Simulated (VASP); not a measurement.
## AlN: direct quasiparticle gap against share of exact exchange, fitted and tested on a withheld row

System: AlN, 1 Al and 1 N in the cell, space group F-43m. Cell as run: a = 3.089, b = 3.089, c = 3.089 Å, angles 60.0, 60.0, 60.0°, 2 atoms. From the study “AlN: GW quasiparticle gap”.

Method: GW series: G0W0 on PBE, G0W0 on HSE with 0.08 exact exchange, G0W0 on HSE with 0.16 exact exchange, G0W0 on HSE with 0.25 exact exchange, G0W0 on HSE with 0.33 exact exchange, G0W0 on HSE with 0.42 exact exchange, G0W0 on HSE with 0.50 exact exchange; plane waves and PAW (VASP 6.6.1).

G0W0 on a 6x6x6 mesh.

Computed values, one withheld:

```
share of exact exchange  direct quasiparticle gap (eV)
                      0                          5.714
                   0.08                          5.926
                   0.16                          6.134
                   0.25                          6.360
                   0.33                          6.555
                   0.42                          6.767
                    0.5                              ?
```

Choose a law, fit it, and give the withheld direct quasiparticle gap (share of exact exchange = 0.5).

**Law.** To first order the levels move in proportion to the share of exact exchange, so the gap is fitted as a straight line in it. In symbols, E_g = c0 + c1 a, with direct quasiparticle gap in eV.

**Fit.** Least squares on 6 rows: the means are 0.206667 for a and 6.24267 for the value; the sums about the means are Sxx = 0.123533 and Sxy = 0.309903. So c1 = Sxy/Sxx = 2.50866 and c0 = 6.24267 − c1 × 0.206667 = 5.72421.

```
share of exact exchange     a  computed     fit  computed − fit
                      0     0     5.714  5.7242         -0.0102
                   0.08  0.08     5.926  5.9249          0.0011
                   0.16  0.16     6.134  6.1256          0.0084
                   0.25  0.25     6.360  6.3514          0.0086
                   0.33  0.33     6.555  6.5521          0.0029
                   0.42  0.42     6.767  6.7778         -0.0108
```

The slope is 0.251 eV for each 0.1 of exact exchange.

**Prediction.** At share of exact exchange = 0.5, a = 0.5, so the law predicts 6.9785 eV. The computed value is 6.950 eV, 0.0285 below the prediction (0.4 % of it). The row lies beyond the fitted rows, so this is an extrapolation. The miss is 3.6 times the rms residual of the fit, 0.0079.

Measured cost of this study's runs, whether or not they are used above (VASP, PBE, AlN, 2 atoms, k-mesh 6×6×6, cutoff 450 eV), all on 8 MPI ranks of Intel Xeon 6975P-C (Granite Rapids), shared host:

| run | bands | screening cutoff | wall time |
| --- | --- | --- | --- |
| SCF and bands | – | – | 1.8 s |
| empty bands | – | – | 1.6 s |
| G0W0 | 64 | 120 eV | 15 s |
| SCF | – | – | 1.2 s |

Each time is that of one step. Some steps read the files of earlier runs, which need not all be listed here.

[Lines on the potential files, build, host, timing and source positions are cut from VASP's logs without a mark.]

[Logs are printed without paths, hosts, clocks, repeated set-up lines and the standing remarks that a program may print on its own settings, such as how far it seeks lower states.]

[Hosts, paths, dates, database ids (printed as entryN), source tags and the programs' standing remarks are cut or masked in the printed files.]

[Pressures printed for these runs are not shown converged in the cutoff: they can be off by several GPa and have the wrong sign.]

[In band tables of VASP the shares of atoms and orbitals are scaled to a sum of 1 inside the atoms' spheres.]
